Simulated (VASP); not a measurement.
**Which magnetic order does ZnCr2Se4 take?**

Aim: compare collinear orders of ZnCr2Se4. The start is a cell from a database of measured crystal structures.

Calculated with VASP 6.6.1; PBE, DFT+U (Cr d 3.5 eV), spin-polarised, from parallel moments; plane waves and PAW (Zn, Cr_pv, Se), in the first sound run; inputs show where later runs differ.

### 1. Set-up

Symmetry: Fd-3m, No. 227, cubic system. The conventional cell has a = 10.440 Å, b = 10.440 Å, c = 10.440 Å, α = 90.00°, β = 90.00°, γ = 90.00°. Nearest to Zn lie 4 Se at 2.44 Å. Cr has 6 Se at 2.51 Å nearest. Nearest to Se lie 1 Zn at 2.44 Å and 3 Cr at 2.51 Å. Farther neighbours and most contacts between anions are not listed.

### 2. Magnetic order, start order ferro

Each run starts from other signs of the moments at the same geometry and cutoff; gentle mixing helps it keep them. Any wave vector in a name is a fraction of the reciprocal vectors of the first cell as typed.

Input file INCAR:

```
SYSTEM = ZnCr2Se4
PREC = Normal
ENCUT = 350
EDIFF = 1E-06
NELM = 150
ISMEAR = -1
SIGMA = 0.05
LREAL = .FALSE.
ALGO = Normal
GGA = PE
NBANDS = 77
ISPIN = 2
MAGMOM = 0 0 3 3 3 3 0 0 0 0 0 0 0 0
LDAU = .TRUE.
LDAUTYPE = 2
LDAUL = -1 2 -1
LDAUU = 0 3.5 0
LDAUJ = 0 0 0
LDAUPRINT = 1
LASPH = .TRUE.
LMAXMIX = 4
LORBIT = 11
LWAVE = .FALSE.
LCHARG = .TRUE.
KPAR = 4
AMIX = 0.2
BMIX = 1E-04
AMIX_MAG = 0.8
BMIX_MAG = 1E-04
```

Input file POSCAR:

```
ZnCr2Se4
1.0
    0.0000000000      5.2200000000      5.2200000000
    5.2200000000      0.0000000000      5.2200000000
    5.2200000000      5.2200000000      0.0000000000
Zn Cr Se
2 4 8
Direct
    0.0000000000      0.0000000000      0.0000000000
    0.2500000000      0.2500000000      0.2500000000
    0.6250000000      0.6250000000      0.6250000000
    0.1250000000      0.6250000000      0.6250000000
    0.6250000000      0.6250000000      0.1250000000
    0.6250000000      0.1250000000      0.6250000000
    0.3849000000      0.3849000000      0.3849000000
    0.4047000000      0.8651000000      0.8651000000
    0.3849000000      0.3849000000      0.8453000000
    0.8651000000      0.4047000000      0.8651000000
    0.8453000000      0.3849000000      0.3849000000
    0.8651000000      0.8651000000      0.8651000000
    0.3849000000      0.8453000000      0.3849000000
    0.8651000000      0.8651000000      0.4047000000
```

Input file KPOINTS:

```
Automatic mesh
0
Gamma
6 6 6
0 0 0
```

PAW data sets: Zn, Cr_pv and Se (PBE family, release 64).

Command:

```sh
> mpirun -np 4 vasp_std
```

The log of the run:

```text
[banner, memory and clock lines left out]
running    4 mpi-ranks, on    1 nodes
 distrk:  each k-point on    1 cores,    4 groups
 distr:  one band on    1 cores,    1 groups

 POSCAR found type information on POSCAR ZnCrSe
 POSCAR found :  3 types and      14 ions
 LDA part: xc-table for (Slater+PW92), standard interpolation
 POSCAR, INCAR and KPOINTS ok, starting setup
 FFT: planning ... GRIDC
 FFT: planning ... GRID_SOFT
 FFT: planning ... GRID
 WAVECAR not read
 entering main loop
       N       E                     dE             d eps       ncg     rms          rms(c)
DAV:   1     0.105780724066E+04    0.10578E+04   -0.47386E+04  5400   0.122E+03
DAV:   2     0.691585802502E+02   -0.98865E+03   -0.94269E+03  4992   0.375E+02
DAV:   3    -0.619929805158E+02   -0.13115E+03   -0.12514E+03  5948   0.135E+02
DAV:   4    -0.688885053257E+02   -0.68955E+01   -0.68213E+01  5848   0.296E+01
DAV:   5    -0.690251997145E+02   -0.13669E+00   -0.13638E+00  6520   0.419E+00    0.249E+01
DAV:   6    -0.673939508792E+02    0.16312E+01   -0.26685E+01  6520   0.309E+01    0.143E+01
DAV:   7    -0.677621666568E+02   -0.36822E+00   -0.34621E+00  6896   0.131E+01    0.111E+01
DAV:   8    -0.678629145252E+02   -0.10075E+00   -0.16877E+00  6407   0.637E+00    0.715E+00
DAV:   9    -0.679650238824E+02   -0.10211E+00   -0.68718E-01  6008   0.619E+00    0.243E+00
DAV:  10    -0.679825074153E+02   -0.17484E-01   -0.26862E-02  5833   0.142E+00    0.107E+00
DAV:  11    -0.679836467212E+02   -0.11393E-02   -0.21075E-02  6426   0.129E+00    0.383E-01
DAV:  12    -0.679841657643E+02   -0.51904E-03   -0.75882E-03  5673   0.383E-01    0.218E-01
DAV:  13    -0.679842662729E+02   -0.10051E-03   -0.12094E-03  7015   0.197E-01    0.128E-01
DAV:  14    -0.679844165448E+02   -0.15027E-03   -0.27175E-04  5547   0.782E-02    0.782E-02
DAV:  15    -0.679844803281E+02   -0.63783E-04   -0.76379E-05  5860   0.361E-02    0.311E-02
DAV:  16    -0.679844947995E+02   -0.14471E-04   -0.20536E-05  6488   0.273E-02    0.811E-03
DAV:  17    -0.679844952166E+02   -0.41709E-06   -0.47281E-06  4678   0.117E-02
   1 F= -.67984495E+02 E0= -.67984442E+02  d E =-.107277E-03  mag=    11.9999
```

Elapsed: 2.2 min, on 4 MPI ranks of Intel Xeon Platinum 8375C at 2.90GHz (Ice Lake), shared host; peak memory 1.7 GiB; 8.7 min of CPU time.

Lines that name or quote the potential files are left out of all logs, and their timing lines are given in words.

OUTCAR, selected parts (step 2):

```text
ion  position               nearest neighbor table
   1  0.000  0.000  0.000-   8 2.44  10 2.44  14 2.44  12 2.44
   2  0.250  0.250  0.250-   9 2.44  11 2.44  13 2.44   7 2.44
   3  0.625  0.625  0.625-   8 2.51   9 2.51  10 2.51  11 2.51  13 2.51  14 2.51
   4  0.125  0.625  0.625-   7 2.51  12 2.51  10 2.51   9 2.51  13 2.51  14 2.51
   5  0.625  0.625  0.125-   7 2.51  12 2.51  10 2.51  11 2.51   8 2.51  13 2.51
   6  0.625  0.125  0.625-   7 2.51  12 2.51   9 2.51  11 2.51   8 2.51  14 2.51
   7  0.385  0.385  0.385-   2 2.44   4 2.51   5 2.51   6 2.51
   8  0.405  0.865  0.865-   1 2.44   3 2.51   5 2.51   6 2.51
   9  0.385  0.385  0.845-   2 2.44   3 2.51   4 2.51   6 2.51
  10  0.865  0.405  0.865-   1 2.44   3 2.51   4 2.51   5 2.51
  11  0.845  0.385  0.385-   2 2.44   3 2.51   5 2.51   6 2.51
  12  0.865  0.865  0.865-   1 2.44   4 2.51   5 2.51   6 2.51
  13  0.385  0.845  0.385-   2 2.44   3 2.51   4 2.51   5 2.51
  14  0.865  0.865  0.405-   1 2.44   3 2.51   4 2.51   6 2.51

  LATTYP: Found a face centered cubic cell.
 ALAT       =    10.4400000000

 Subroutine GETGRP returns: Found 48 space group operations
 (whereof 24 operations were pure point group operations)

The static configuration has the point symmetry T_d .
 The point group associated with its full space group is O_h .

 Found     16 irreducible k-points:

   k-points           NKPTS =     16   k-points in BZ     NKDIM =     16   number of bands    NBANDS=     77

   dimension x,y,z NGX =    36 NGY =   36 NGZ =   36
   dimension x,y,z NGXF=    72 NGYF=   72 NGZF=   72

   ENCUT  =  350.0 eV  25.72 Ry    5.07 a.u.  11.26 11.26 11.26*2*pi/ulx,y,z

   NELECT =     120.0000    total number of electrons

 k-points in reciprocal lattice and weights: Automatic mesh
   0.00000000  0.00000000  0.00000000       0.005
   0.16666667  0.00000000  0.00000000       0.037
   0.33333333  0.00000000  0.00000000       0.037
   0.50000000  0.00000000  0.00000000       0.019
   0.16666667  0.16666667  0.00000000       0.028
   0.33333333  0.16666667  0.00000000       0.111
   0.50000000  0.16666667  0.00000000       0.111
  -0.33333333  0.16666667  0.00000000       0.111
  -0.16666667  0.16666667  0.00000000       0.056
[...]
-0.33333333  0.33333333  0.16666667       0.111
  -0.33333333  0.50000000  0.16666667       0.056

atom =   3  type =  2  l = 2

 onsite density matrix

spin component  1

  0.9095 -0.0035 -0.0164 -0.0035  0.0000
 -0.0035  0.9095  0.0082 -0.0035 -0.0142
 -0.0164  0.0082  0.4304  0.0082 -0.0000
 -0.0035 -0.0035  0.0082  0.9095  0.0142
  0.0000 -0.0142 -0.0000  0.0142  0.4304

spin component  2

  0.0290 -0.0005  0.0000 -0.0005 -0.0000
 -0.0005  0.0290 -0.0000 -0.0005  0.0000
  0.0000 -0.0000  0.1955 -0.0000 -0.0000
 -0.0005 -0.0005 -0.0000  0.0290 -0.0000
 -0.0000  0.0000 -0.0000 -0.0000  0.1955

 occupancies and eigenvectors

  o =  0.0279  v =  0.0000  0.0000  0.0000  0.0000  0.0000 -0.5774 -0.5774 -0.0000 -0.5774 -0.0000      0.0000  0.0000  0.0000  0.0000  0.0000  0.0000  0.0000  0.0000  0.0000  0.0000
  o =  0.0295  v =  0.0000  0.0000  0.0000  0.0000  0.0000  0.7253 -0.0379 -0.0000 -0.6874 -0.0000      0.0000  0.0000  0.0000  0.0000  0.0000  0.0000  0.0000  0.0000  0.0000  0.0000
  o =  0.0295  v =  0.0000  0.0000  0.0000  0.0000  0.0000  0.3750 -0.8156 -0.0000  0.4406  0.0000      0.0000  0.0000  0.0000  0.0000  0.0000  0.0000  0.0000  0.0000  0.0000  0.0000
  o =  0.1955  v =  0.0000  0.0000  0.0000  0.0000  0.0000  0.0000 -0.0000  0.9981 -0.0000  0.0618      0.0000  0.0000  0.0000  0.0000  0.0000  0.0000  0.0000  0.0000  0.0000  0.0000
  o =  0.1955  v =  0.0000  0.0000  0.0000  0.0000  0.0000 -0.0000  0.0000 -0.0618 -0.0000  0.9981      0.0000  0.0000  0.0000  0.0000  0.0000  0.0000  0.0000  0.0000  0.0000  0.0000
  o =  0.4295  v =  0.0053  0.0264  0.1559 -0.0317  0.9869  0.0000  0.0000  0.0000  0.0000  0.0000      0.0000  0.0000  0.0000  0.0000  0.0000  0.0000  0.0000  0.0000  0.0000  0.0000
  o =  0.4295  v =  0.0336 -0.0214  0.9869 -0.0122 -0.1559  0.0000  0.0000  0.0000  0.0000  0.0000      0.0000  0.0000  0.0000  0.0000  0.0000  0.0000  0.0000  0.0000  0.0000  0.0000
  o =  0.9024  v =  0.5774  0.5774  0.0000  0.5774 -0.0000  0.0000  0.0000  0.0000  0.0000  0.0000      0.0000  0.0000  0.0000  0.0000  0.0000  0.0000  0.0000  0.0000  0.0000  0.0000
  o =  0.9139  v = -0.4836  0.8108  0.0247 -0.3271 -0.0335  0.0000  0.0000  0.0000  0.0000  0.0000      0.0000  0.0000  0.0000  0.0000  0.0000  0.0000  0.0000  0.0000  0.0000  0.0000
  o =  0.9139  v = -0.6570 -0.0903  0.0335  0.7473  0.0247  0.0000  0.0000  0.0000  0.0000  0.0000      0.0000  0.0000  0.0000  0.0000  0.0000  0.0000  0.0000  0.0000  0.0000  0.0000

atom =   4  type =  2  l = 2

 onsite density matrix

spin component  1

  0.9095  0.0035  0.0164 -0.0035 -0.0000
  0.0035  0.9095  0.0082  0.0035 -0.0142
  0.0164  0.0082  0.4304 -0.0082 -0.0000
 -0.0035  0.0035 -0.0082  0.9095 -0.0142
 -0.0000 -0.0142 -0.0000 -0.0142  0.4304

spin component  2

  0.0290  0.0005 -0.0000 -0.0005 -0.0000
  0.0005  0.0290 -0.0000  0.0005  0.0000
 -0.0000 -0.0000  0.1955  0.0000  0.0000
 -0.0005  0.0005  0.0000  0.0290  0.0000
 -0.0000  0.0000  0.0000  0.0000  0.1955

 occupancies and eigenvectors

  o =  0.0279  v =  0.0000  0.0000  0.0000  0.0000  0.0000 -0.5774  0.5774 -0.0000 -0.5774  0.0000      0.0000  0.0000  0.0000  0.0000  0.0000  0.0000  0.0000  0.0000  0.0000  0.0000
  o =  0.0295  v =  0.0000  0.0000  0.0000  0.0000  0.0000 -0.6545 -0.7500 -0.0000 -0.0956  0.0000      0.0000  0.0000  0.0000  0.0000  0.0000  0.0000  0.0000  0.0000  0.0000  0.0000
  o =  0.0295  v =  0.0000  0.0000  0.0000  0.0000  0.0000  0.4882 -0.3227  0.0000 -0.8109  0.0000      0.0000  0.0000  0.0000  0.0000  0.0000  0.0000  0.0000  0.0000  0.0000  0.0000
  o =  0.1955  v =  0.0000  0.0000  0.0000  0.0000  0.0000  0.0000  0.0000 -0.9985 -0.0000  0.0549      0.0000  0.0000  0.0000  0.0000  0.0000  0.0000  0.0000  0.0000  0.0000  0.0000
  o =  0.1955  v =  0.0000  0.0000  0.0000  0.0000  0.0000 -0.0000  0.0000  0.0549  0.0000  0.9985      0.0000  0.0000  0.0000  0.0000  0.0000  0.0000  0.0000  0.0000  0.0000  0.0000
  o =  0.4295  v = -0.0008  0.0290  0.0227  0.0298  0.9989  0.0000  0.0000  0.0000  0.0000  0.0000      0.0000  0.0000  0.0000  0.0000  0.0000  0.0000  0.0000  0.0000  0.0000  0.0000
  o =  0.4295  v = -0.0340 -0.0177  0.9989  0.0163 -0.0227  0.0000  0.0000  0.0000  0.0000  0.0000      0.0000  0.0000  0.0000  0.0000  0.0000  0.0000  0.0000  0.0000  0.0000  0.0000
  o =  0.9024  v =  0.5774 -0.5774 -0.0000  0.5774 -0.0000  0.0000  0.0000  0.0000  0.0000  0.0000      0.0000  0.0000  0.0000  0.0000  0.0000  0.0000  0.0000  0.0000  0.0000  0.0000
[...]
o =  0.1955  v =  0.0000  0.0000  0.0000  0.0000  0.0000  0.0000 -0.0000 -1.0000  0.0000  0.0000      0.0000  0.0000  0.0000  0.0000  0.0000  0.0000  0.0000  0.0000  0.0000  0.0000
  o =  0.4295  v =  0.0015 -0.0301 -0.0439 -0.0287  0.9982  0.0000  0.0000  0.0000  0.0000  0.0000      0.0000  0.0000  0.0000  0.0000  0.0000  0.0000  0.0000  0.0000  0.0000  0.0000
  o =  0.4295  v = -0.0339  0.0157  0.9982 -0.0183  0.0439  0.0000  0.0000  0.0000  0.0000  0.0000      0.0000  0.0000  0.0000  0.0000  0.0000  0.0000  0.0000  0.0000  0.0000  0.0000
  o =  0.9024  v =  0.5774  0.5774 -0.0000 -0.5774  0.0000  0.0000  0.0000  0.0000  0.0000  0.0000      0.0000  0.0000  0.0000  0.0000  0.0000  0.0000  0.0000  0.0000  0.0000  0.0000
  o =  0.9139  v =  0.6543 -0.7491  0.0334 -0.0948 -0.0249  0.0000  0.0000  0.0000  0.0000  0.0000      0.0000  0.0000  0.0000  0.0000  0.0000  0.0000  0.0000  0.0000  0.0000  0.0000
  o =  0.9139  v = -0.4872 -0.3231 -0.0249 -0.8103 -0.0334  0.0000  0.0000  0.0000  0.0000  0.0000      0.0000  0.0000  0.0000  0.0000  0.0000  0.0000  0.0000  0.0000  0.0000  0.0000

 average (electrostatic) potential at core
       1 -35.0314       2 -35.0314       3 -72.1815       4 -72.1815       5 -72.1815
       6 -72.1815       7 -53.6352       8 -53.6352       9 -53.6352      10 -53.6352
      11 -53.6352      12 -53.6352      13 -53.6352      14 -53.6352

 E-fermi :   4.6273

 spin component 1
 k-point     1 :       0.0000    0.0000    0.0000
  band No.  band energies     occupation
    ...
     62       2.6489      1.00000
     63       2.6489      1.00000
     64       4.3239      0.99769
     65       4.3239      0.99769
     66       4.3239      0.99769
     67       6.3604      0.00000
     68       6.3604      0.00000
     69       6.3606      0.00000
     70       6.3818      0.00000
     71       6.6287      0.00000
    ...

 k-point     2 :       0.1667    0.0000    0.0000
  band No.  band energies     occupation
    ...
     62       2.6288      1.00000
     63       2.7353      1.00000
     64       3.7881      1.00000
     65       4.2789      0.99906
     66       4.2789      0.99906
     67       5.7011      0.00000
     68       6.2144      0.00000
     69       6.2144      0.00000
     70       6.3561      0.00000
     71       6.3563      0.00000
    ...

 k-point     3 :       0.3333    0.0000    0.0000
  band No.  band energies     occupation
    ...
     62       2.9098      1.00000
     63       2.9099      1.00000
     64       2.9458      1.00000
     65       4.0735      0.99998
     66       4.0735      0.99998
     67       5.3125      0.00000
     68       5.8118      0.00000
     69       5.8118      0.00000
     70       6.0596      0.00000
     71       6.0599      0.00000
    ...

 k-point     4 :       0.5000    0.0000    0.0000
  band No.  band energies     occupation
    ...
     62       2.9910      1.00000
     63       3.1961      1.00000
     64       3.1961      1.00000
     65       3.8319      1.00000
     66       3.8320      1.00000
     67       5.1889      0.00001
     68       5.6485      0.00000
     69       5.6485      0.00000
     70       5.9439      0.00000
     71       5.9441      0.00000
    ...

 k-point     5 :       0.1667    0.1667    0.0000
  band No.  band energies     occupation
    ...
     62       2.6649      1.00000
     63       2.6649      1.00000
     64       3.7159      1.00000
     65       4.2247      0.99968
     66       4.2247      0.99968
     67       5.5457      0.00000
     68       6.1141      0.00000
     69       6.1141      0.00000
     70       6.1820      0.00000
     71       6.4492      0.00000
    ...

 k-point     6 :       0.3333    0.1667    0.0000
  band No.  band energies     occupation
    ...
     62       2.7863      1.00000
     63       2.8401      1.00000
     64       3.0643      1.00000
     65       4.0406      0.99999
     66       4.0828      0.99998
     67       5.2598      0.00000
     68       5.7092      0.00000
     69       5.7526      0.00000
     70       5.9831      0.00000
     71       6.2011      0.00000
    ...

  Total       10.8618708     10.8618708     10.8618708      0.0000000      0.0000000     -0.0000000
  in kB       61.1749623     61.1749623     61.1749623      0.0000000      0.0000000     -0.0000000
  external PRESSURE =      61.1749623 kB  Pullay stress =       0.0000000 kB

  energy-cutoff  :      350.00
  volume of cell :      284.47
      direct lattice vectors                 reciprocal lattice vectors
     0.000000000  5.220000000  5.220000000    -0.095785441  0.095785441  0.095785441
     5.220000000  0.000000000  5.220000000     0.095785441 -0.095785441  0.095785441
     5.220000000  5.220000000  0.000000000     0.095785441  0.095785441 -0.095785441

 POSITION                                       TOTAL-FORCE (eV/Angst)
 -----------------------------------------------------------------------------------
      0.00000      0.00000      0.00000         0.000000      0.000000      0.000000
      2.61000      2.61000      2.61000         0.000000      0.000000      0.000000
      6.52500      6.52500      6.52500         0.000000      0.000000      0.000000
      6.52500      3.91500      3.91500         0.000000      0.000000      0.000000
      3.91500      3.91500      6.52500         0.000000      0.000000      0.000000
      3.91500      6.52500      3.91500         0.000000      0.000000      0.000000
      4.01836      4.01836      4.01836        -0.243598     -0.243598     -0.243598
      9.03164      6.62836      6.62836         0.243598     -0.243598     -0.243598
      6.42164      6.42164      4.01836         0.243598      0.243598     -0.243598
      6.62836      9.03164      6.62836        -0.243598      0.243598     -0.243598
      4.01836      6.42164      6.42164        -0.243598      0.243598      0.243598
      9.03164      9.03164      9.03164         0.243598      0.243598      0.243598
      6.42164      4.01836      6.42164         0.243598     -0.243598      0.243598
      6.62836      6.62836      9.03164        -0.243598     -0.243598      0.243598
 -----------------------------------------------------------------------------------
    total drift:                                0.000000      0.000000      0.000000

  FREE ENERGIE OF THE ION-ELECTRON SYSTEM (eV)
  ---------------------------------------------------
  free  energy   TOTEN  =       -67.9844952166 eV

  energy  without entropy=      -67.9843879397  energy(sigma->0) =      -67.98444158

 total charge
# of ion       s       p       d       tot
------------------------------------------
    1        0.538   0.449   9.778  10.765
    2        0.538   0.449   9.778  10.765
    3        0.286   6.277   4.043  10.606
    4        0.286   6.277   4.043  10.606
    5        0.286   6.277   4.043  10.606
    6        0.286   6.277   4.043  10.606
    7        1.442   2.452   0.035   3.929
    8        1.442   2.452   0.035   3.929
    9        1.442   2.452   0.035   3.929
   10        1.442   2.452   0.035   3.929
   11        1.442   2.452   0.035   3.929
   12        1.442   2.452   0.035   3.929
   13        1.442   2.452   0.035   3.929
   14        1.442   2.452   0.035   3.929
--------------------------------------------------
tot         13.755  45.624  36.009  95.387

 magnetization (x)
# of ion       s       p       d       tot
------------------------------------------
    1        0.005   0.006  -0.008   0.003
    2        0.005   0.006  -0.008   0.003
    3        0.044   0.043   3.102   3.190
    4        0.044   0.043   3.102   3.190
    5        0.044   0.043   3.102   3.190
    6        0.044   0.043   3.102   3.190
    7       -0.009  -0.134   0.009  -0.134
    8       -0.009  -0.134   0.009  -0.134
    9       -0.009  -0.134   0.009  -0.134
   10       -0.009  -0.134   0.009  -0.134
   11       -0.009  -0.134   0.009  -0.134
   12       -0.009  -0.134   0.009  -0.134
   13       -0.009  -0.134   0.009  -0.134
   14       -0.009  -0.134   0.009  -0.134
--------------------------------------------------
tot          0.121  -0.891  12.467  11.697

[... 6 further parts left out ...]
```

The magnetic state follows from one typed start and may not be the lowest. The gap is read on the k-mesh alone, so it is an upper bound where the band edges lie off the mesh.

Numbers from this step:

* electronic cycles: 17
* electrons: 120
* free energy (TOTEN): -67.9845 eV
* energy at zero smearing: -67.9844 eV
* Fermi energy: 4.627 eV
* moment of the cell, from the last line of the log: 12.00 μB
* metallic: no
* gap on the k-mesh: 0.5173 eV
* least direct gap on the k-mesh: 0.5173 eV

Spin moment in the PAW sphere by atom:

| atom | spin moment in the PAW sphere (μB) |
| --- | --- |
| Zn1 | 0.00 |
| Zn2 | 0.00 |
| Cr3 | 3.19 |
| Cr4 | 3.19 |
| Cr5 | 3.19 |
| Cr6 | 3.19 |
| Se7 | -0.13 |
| Se8 | -0.13 |
| Se9 | -0.13 |
| Se10 | -0.13 |
| Se11 | -0.13 |
| Se12 | -0.13 |
| Se13 | -0.13 |
| Se14 | -0.13 |

Force by atom:

| atom | x (eV/Å) | y (eV/Å) | z (eV/Å) | size |
| --- | --- | --- | --- | --- |
| Zn1 | 0.000 | 0.000 | 0.000 | 0.000 |
| Zn2 | 0.000 | 0.000 | 0.000 | 0.000 |
| Cr3 | 0.000 | 0.000 | 0.000 | 0.000 |
| Cr4 | 0.000 | 0.000 | 0.000 | 0.000 |
| Cr5 | 0.000 | 0.000 | 0.000 | 0.000 |
| Cr6 | 0.000 | 0.000 | 0.000 | 0.000 |
| Se7 | -0.244 | -0.244 | -0.244 | 0.422 |
| Se8 | 0.244 | -0.244 | -0.244 | 0.422 |
| Se9 | 0.244 | 0.244 | -0.244 | 0.422 |
| Se10 | -0.244 | 0.244 | -0.244 | 0.422 |
| Se11 | -0.244 | 0.244 | 0.244 | 0.422 |
| Se12 | 0.244 | 0.244 | 0.244 | 0.422 |
| Se13 | 0.244 | -0.244 | 0.244 | 0.422 |
| Se14 | -0.244 | -0.244 | 0.244 | 0.422 |

[end of part 1 of 3]

[Lines on the potential files, build, host, timing and source positions are cut from VASP's logs without a mark.]

[Logs are printed without paths, hosts, clocks, repeated set-up lines and the standing remarks that a program may print on its own settings, such as how far it seeks lower states.]

[Hosts, paths, dates, database ids (printed as entryN), source tags and the programs' standing remarks are cut or masked in the printed files.]

[Runs that stopped without an error message from VASP are left out.]

[In band tables of VASP the shares of atoms and orbitals are scaled to a sum of 1 inside the atoms' spheres.]
